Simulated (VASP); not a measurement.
# SrC2 (R-3m) in VASP: a series of runs

The runs below take SrC2 through single point, with r2SCAN.

Everything below comes from runs of VASP 6.6.1. Logs are shortened: lines on timing, memory, paths and dates and some standing lists are left out, and cuts for length are marked.

## Step 1: The cell of the first run

It takes space group R-3m (No. 166, trigonal). Conventional cell: a = 5.035 Å, b = 5.035 Å, c = 6.920 Å, α = 90.00°, β = 90.00°, γ = 120.00°. Within 3.7 Å of Sr (site symmetry -3m) lie 14 C at 2.83 to 3.41 Å. Within 1.7 Å of C (site symmetry 3m) lie 1 C at 1.27 Å.

## Step 2: Single point, r2SCAN

File POSCAR:

```
SrC2
1.0
    2.5173256000      1.4533786100      2.3066623900
   -2.5173256000      1.4533786100      2.3066623900
    0.0000000000     -2.9067572300      2.3066623900
Sr C
1 2
Direct
    0.0000000000      0.0000000000      0.0000000000
    0.5915580000      0.5915580000      0.5915580000
    0.4084420000      0.4084420000      0.4084420000
```

File INCAR.step1:

```
ALGO = Normal
EDIFF = 1E-4
ENCUT = 520
GGA = PE
ISMEAR = 0
LASPH = True
LCHARG = False
LREAL = False
LWAVE = True
NBANDS = 16
NELM = 100
PREC = Accurate
SIGMA = 0.01
```

File INCAR.step2:

```
ALGO = Normal
EDIFF = 1E-7
ENCUT = 520
ISIF = 2
ISMEAR = 0
ISTART = 1
LASPH = True
LCHARG = False
LMIXTAU = True
LREAL = False
LWAVE = False
METAGGA = R2SCAN
NBANDS = 16
NELM = 100
PREC = Accurate
SIGMA = 0.01
```

File KPOINTS:

```
k-points
0
Gamma
  2 2 2
```

Potentials or basis: VASP PAW PBE potentials, release 64 (Sr_sv, C).

Run with:

```
cat potpaw_PBE.64/Sr_sv/POTCAR potpaw_PBE.64/C/POTCAR > POTCAR
cp INCAR.step1 INCAR
mpirun -np 1 vasp_std > vasp.out
cp INCAR.step2 INCAR
mpirun -np 1 vasp_std > vasp.out
```

OUTCAR:

```text
EDIFF = 1E-7
   ENCUT = 520
   ISIF = 2
   ISMEAR = 0
   ISTART = 1
   LASPH = True
   LREAL = False
   METAGGA = R2SCAN
   NELM = 100
   PREC = Accurate

 ion  position               nearest neighbor table
   1  0.000  0.000  0.000-   2 2.83   3 2.83   2 2.95   3 2.95   2 2.95   2 2.95   3 2.95   3 2.95
                             2 3.41   3 3.41   3 3.41   2 3.41   3 3.41   2 3.41
   2  0.592  0.592  0.592-   3 1.27   1 2.83   1 2.95   1 2.95   1 2.95   1 3.41   1 3.41   1 3.41

   3  0.408  0.408  0.408-   2 1.27   1 2.83   1 2.95   1 2.95   1 2.95   1 3.41   1 3.41   1 3.41

  LATTYP: Found a trigonal (rhomboedric) cell.
 ALAT       =     3.7107854885
 COS(alpha) =     0.0795990011

  Lattice vectors:

 A1 = (   2.5173256000,   1.4533786100,   2.3066623900)
 A2 = (  -2.5173256000,   1.4533786100,   2.3066623900)
 A3 = (   0.0000000000,  -2.9067572300,   2.3066623900)

Analysis of symmetry for initial positions (statically):
=====================================================================
 Subroutine PRICEL returns:
 Original cell was already a primitive cell.

 Routine SETGRP: Setting up the symmetry group for a
 trigonal (rhombohedral) supercell.

 Subroutine GETGRP returns: Found 12 space group operations
 (whereof 12 operations were pure point group operations)
 out of a pool of 12 trial point group operations.

The static configuration has the point symmetry D_3d.

Analysis of symmetry for dynamics (positions and initial velocities):
=====================================================================
 Subroutine PRICEL returns:
 Original cell was already a primitive cell.

 Routine SETGRP: Setting up the symmetry group for a
 trigonal (rhombohedral) supercell.

 Subroutine GETGRP returns: Found 12 space group operations
 (whereof 12 operations were pure point group operations)
 out of a pool of 12 trial point group operations.

The dynamic configuration has the point symmetry D_3d.

 Subroutine INISYM returns: Found 12 space group operations
 (whereof 12 operations are pure point group operations),
 and found     1 'primitive' translations

----------------------------------------------------------------------------------------

                                     Primitive cell

[... 68 lines left out ...]
   LASPH  =      T    aspherical Exc in radial PAW
   ENCUT  =  520.0 eV  38.22 Ry    6.18 a.u.   6.90  6.90  6.90*2*pi/ulx,y,z
   NELM   =    100;   NELMIN=  2; NELMDL=  0     # of ELM steps
   EDIFF  = 0.1E-06   stopping-criterion for ELM
   LREAL  =      F    real-space projection
   EDIFFG = 0.1E-05   stopping-criterion for IOM
   NSW    =      0    number of steps for IOM
   IBRION =     -1    ionic relax: 0-MD 1-quasi-New 2-CG
   NFREE  =      0    steps in history (QN), initial steepest desc. (CG)
   ISIF   =      2    stress and relaxation
   ISYM   =      2    0-nonsym 1-usesym 2-fastsym
   POTIM  = 0.5000    time-step for ionic-motion
   TEBEG  =    0.0;   TEEND  =   0.0 temperature during run
   PSTRESS=    0.0 pullay stress
   NELECT =      18.0000    total number of electrons
   NUPDOWN=      -1.0000    fix difference up-down
   EMIN   =  10.00;   EMAX   =-10.00  energy-range for DOS
   EFERMI =   0.00;   METHOD = LEGACY
   ISMEAR =     0;   SIGMA  =   0.01  broadening in eV -4-tet -1-fermi 0-gaus
   EFERMI_NEDOS =   21; number of points for ismear=-14 and -15
   IALGO  =     38    algorithm
   IMIX   =      4    mixing-type and parameters
     AMIX     =   0.40;   BMIX     =  1.00
     AMIX_MAG =   1.60;   BMIX_MAG =  1.00
  volume/ion in A,a.u.               =      16.88       113.90
  Fermi-wavevector in a.u.,A,eV,Ry     =   1.159706  2.191526 18.298716  1.344918
  Thomas-Fermi vector in A             =   2.296296
   LORBIT       =      0    0 simple, 1 ext, 2 COOP (PROOUT), +10 PAW based schemes
   METAGGA = R2SCAN    functional components
   LHFCALC =     F    Hartree Fock is set to
   AEXX    =    0.0000 exact exchange contribution
   IVDW    =     0    specifies the selected vdW correction
   LEPSILON=     F    determine dielectric tensor
   LRPA    =     F    only Hartree local field effects (RPA)
 non-spin polarized calculation
 Gauss-broadening in eV      SIGMA  =   0.01
  energy-cutoff  :      520.00
  volume of cell :       50.64
 maximum number of plane-waves:      1388
 NGX is ok and might be reduce to    28
   NGX = 13   NGY = 13   NGZ = 13

 number of electron      18.0000000 magnetization

 Free energy of the ion-electron system (eV)
  ---------------------------------------------------
  ext. energy  EPLUGINS =         0.00000000
  ---------------------------------------------------
  free energy    TOTEN  =       -34.63966753 eV

  energy without entropy =      -34.63966753  energy(sigma->0) =      -34.63966753

 E-fermi :   1.7848     XC(G=0): -10.1044

 val. band max:        1.6949707268   @ k =   0.5000   0.5000   0.5000
 cond. band min:       3.8699123990   @ k =   0.0000   0.0000   0.0000
 fundamental gap:      2.1749416722
 Fermi energy:         1.7848466869

 k-point     1 :       0.0000    0.0000    0.0000
  band No.  band energies     occupation
      1     -33.5678      2.00000
      2     -14.8273      2.00000
      3     -14.8273      2.00000
      4     -14.7288      2.00000
      5     -11.5942      2.00000
      6      -0.9337      2.00000
[... 53 lines left out ...]
      3     -15.0727      2.00000
      4     -15.0727      2.00000
      5     -10.8835      2.00000
      6      -3.4273      2.00000
[... 8 lines left out ...]
     15      11.3179      0.00000
     16      11.5455      0.00000

------------------------ aborting loop because EDIFF is reached ----------------------------------------

  FORCE on cell =-STRESS in cart. coord.  units (eV):
  Direction    XX          YY          ZZ          XY          YZ          ZX
  --------------------------------------------------------------------------------------
  -------------------------------------------------------------------------------------
  Total        0.5155371      0.5155371     -0.2325654      0.0000000      0.0000000      0.0000000
  in kB       16.3123702     16.3123702     -7.3587181      0.0000000      0.0000000      0.0000000
  external PRESSURE =       8.4220074 kB  Pullay stress =       0.0000000 kB

 VOLUME and BASIS-vectors are now :
 -----------------------------------------------------------------------------
  energy-cutoff  :      520.00
  volume of cell :       50.64
      direct lattice vectors                 reciprocal lattice vectors
     2.517325600  1.453378610  2.306662390     0.198623492  0.114675326  0.144508939
    -2.517325600  1.453378610  2.306662390    -0.198623492  0.114675326  0.144508939
     0.000000000 -2.906757230  2.306662390     0.000000000 -0.229350653  0.144508938

 POSITION                                       TOTAL-FORCE (eV/Angst)
 -----------------------------------------------------------------------------------
      0.00000      0.00000      0.00000         0.000000     -0.000000     -0.000000
      0.00000     -0.00000      4.09357         0.000000      0.000000     -1.709991
      0.00000     -0.00000      2.82641         0.000000     -0.000000      1.709991
 -----------------------------------------------------------------------------------
    total drift:                               -0.000000      0.000000      0.000000

  FREE ENERGIE OF THE ION-ELECTRON SYSTEM (eV)
  ---------------------------------------------------
  free  energy   TOTEN  =       -34.6396675254 eV

  energy  without entropy=      -34.6396675254  energy(sigma->0) =      -34.63966753
```

OSZICAR.step1:

```text
N       E                     dE             d eps       ncg     rms          rms(c)
DAV:   1     0.607747018981E+02    0.60775E+02   -0.87514E+03   128   0.105E+03
DAV:   2    -0.186648729391E+02   -0.79440E+02   -0.76510E+02   176   0.201E+02
DAV:   3    -0.220292530629E+02   -0.33644E+01   -0.33548E+01   184   0.379E+01
DAV:   4    -0.221541320682E+02   -0.12488E+00   -0.12485E+00   184   0.629E+00
DAV:   5    -0.221549235004E+02   -0.79143E-03   -0.79142E-03   168   0.591E-01    0.130E+01
DAV:   6    -0.194613208667E+02    0.26936E+01   -0.38804E+00   160   0.119E+01    0.109E+01
DAV:   7    -0.192375321948E+02    0.22379E+00   -0.16384E+00   176   0.710E+00    0.674E+00
DAV:   8    -0.192614018039E+02   -0.23870E-01   -0.24804E-01   152   0.255E+00    0.616E-01
DAV:   9    -0.192507802212E+02    0.10622E-01   -0.48782E-02   160   0.111E+00    0.391E-01
DAV:  10    -0.192513582549E+02   -0.57803E-03   -0.37769E-03   168   0.349E-01    0.168E-01
DAV:  11    -0.192512031401E+02    0.15511E-03   -0.59448E-04   152   0.126E-01    0.221E-02
DAV:  12    -0.192512115200E+02   -0.83799E-05   -0.43705E-05    80   0.401E-02
   1 F= -.19251212E+02 E0= -.19251212E+02  d E =-.316218E-30
```

Run time: 15 s. Hardware: 1 thread of AMD EPYC 9R45 (Zen 5), shared host; peak memory 0.13 GiB.

What came out:

```yaml
Free_energy: -34.6397 eV
Pressure: 0.8 GPa
Largest_force: 1.710 eV/Å
Band_gap_on_the_k_mesh: 2.17 eV, indirect (least direct gap 2.71 eV)
```

Forces on the atoms (eV/Å):
```
Sr   0.000  0.000  0.000
C    0.000  0.000 -1.710
C    0.000  0.000  1.710
```

Stress tensor (GPa, compression positive):
```
 1.63  0.00  0.00
 0.00  1.63  0.00
 0.00  0.00 -0.74
```

Caveat: the k points lie up to 0.85 Å⁻¹ apart; the PAW data sets were made with another functional, which shifts forces and pressure a little.

## Step 3: Single point, r2SCAN

POSCAR is that of step 2.

File INCAR.step1:

```
PREC = Accurate
ENCUT = 520
ISMEAR = 0
SIGMA = 0.01
LREAL = False
LASPH = True
NELM = 60
NBANDS = 16
GGA = PE
ALGO = Normal
EDIFF = 1E-4
LWAVE = True
LCHARG = False
```

File INCAR.step2:

```
PREC = Accurate
ENCUT = 520
EDIFF = 1E-7
ISMEAR = 0
SIGMA = 0.01
LREAL = False
LASPH = True
NELM = 60
ALGO = Normal
ISIF = 2
LWAVE = False
LCHARG = True
METAGGA = R2SCAN
LMIXTAU = True
LELF = True
LVHAR = True
NBANDS = 16
ISTART = 1
```

File KPOINTS:

```
Automatic mesh
0
Gamma
  3 3 3
```

Potentials or basis: VASP PAW PBE potentials, release 64 (Sr_sv, C).

Run with:

```
cat potpaw_PBE.64/Sr_sv/POTCAR potpaw_PBE.64/C/POTCAR > POTCAR
cp INCAR.step1 INCAR
mpirun -np 1 vasp_std > vasp.out
cp INCAR.step2 INCAR
mpirun -np 1 vasp_std > vasp.out
```

Run time: 18 s. Hardware: 1 thread of AMD EPYC 9R45 (Zen 5), shared host; peak memory 0.13 GiB.

Results (log left out):

```
Free energy            : -34.9478 eV
Pressure               : -1.1 GPa
Largest force          : 0.814 eV/Å
Band gap on the k mesh : 2.24 eV, indirect (least direct gap 2.82 eV)
```

Forces in eV/Å, atoms in the order of the input:
```
Sr   0.000  0.000  0.000
C    0.000  0.000 -0.814
C    0.000  0.000  0.814
```

Stress tensor (GPa, compression positive):
```
-0.41  0.00  0.00
 0.00 -0.41  0.00
 0.00  0.00 -2.38
```

Levels at points of the mesh, in eV from the valence-band top:
| k point | band 5 | band 6 | band 7 | band 8 | band 9 | band 10 | band 11 | band 12 | band 13 | band 14 |
| --- | --- | --- | --- | --- | --- | --- | --- | --- | --- | --- |
| (0.00, 0.00, 0.00) | -13.39 | -2.61 | -2.30 | -0.58 | -0.58 | 2.24 | 2.24 | 6.85 | 6.85 | 7.87 |

Caveat: the k points lie up to 0.57 Å⁻¹ apart; the PAW data sets were made with another functional, which shifts forces and pressure a little. A k mesh can miss the band edges.

## Step 4: Single point, r2SCAN

POSCAR is that of step 3.

File INCAR.step1:

```
  PREC = Accurate
  ENCUT = 520
  ISMEAR = 0
  SIGMA = 0.01
  LREAL = False
  LASPH = True
  NELM = 100
  NBANDS = 16
  GGA = PE
  ALGO = Normal
  EDIFF = 1E-4
  LWAVE = True
  LCHARG = False
```

File INCAR.step2:

```
  PREC = Accurate
  ENCUT = 520
  EDIFF = 1E-6
  ISMEAR = 0
  SIGMA = 0.01
  LREAL = False
  LASPH = True
  NELM = 100
  ALGO = Normal
  ISIF = 2
  LWAVE = False
  LCHARG = False
  METAGGA = R2SCAN
  LMIXTAU = True
  NBANDS = 16
  ISTART = 1
```

File KPOINTS:

```
regular mesh
0
Gamma
  5 5 5
```

Run with:

```
cat potpaw_PBE.64/Sr_sv/POTCAR potpaw_PBE.64/C/POTCAR > POTCAR
cp INCAR.step1 INCAR
mpirun -np 1 vasp_std > vasp.out
cp INCAR.step2 INCAR
mpirun -np 1 vasp_std > vasp.out
```

Run time: 28 s. Hardware: 1 thread of AMD EPYC 9R45 (Zen 5), shared host; peak memory 0.14 GiB.

It converged, with:

```
Free energy            : -34.9767 eV
Pressure               : -1.3 GPa
Largest force          : 0.653 eV/Å
Band gap on the k mesh : 2.23 eV, indirect (least direct gap 2.84 eV)
```

Forces in eV/Å, atoms in the order of the input:
```
Sr   0.000  0.000  0.000
C    0.000  0.000 -0.653
C    0.000  0.000  0.653
```

Stress tensor (GPa, compression positive):
```
-0.64  0.00  0.00
 0.00 -0.64  0.00
 0.00  0.00 -2.60
```

Levels at points of the mesh, in eV from the valence-band top:
| k point | band 7 | band 8 | band 9 | band 10 | band 11 | band 12 |
| --- | --- | --- | --- | --- | --- | --- |
| (0.00, 0.00, 0.00) | -2.32 | -0.60 | -0.60 | 2.23 | 2.23 | 6.85 |

Caveat: the PAW data sets were made with another functional, which shifts forces and pressure a little.

## Step 5: Overview

```tsv
k mesh	gap on the mesh (eV)	pressure (GPa)	largest force (eV/Å)
2 × 2 × 2	2.17	0.8	1.71
3 × 3 × 3	2.24	-1.1	0.81
5 × 5 × 5	2.23	-1.3	0.65
```

Alike in all rows: task single point; level r2SCAN; potentials or basis VASP PAW PBE potentials, release 64 (Sr_sv, C); no spin polarisation; cell as given; cutoff (eV) 520; smearing gaussian 0.01 eV.

Caveats: some runs use coarse meshes; the PAW data sets were made with another functional, which shifts forces and pressure a little.

Total energies depend on the potentials used, so only differences within one code and one set of settings carry meaning.
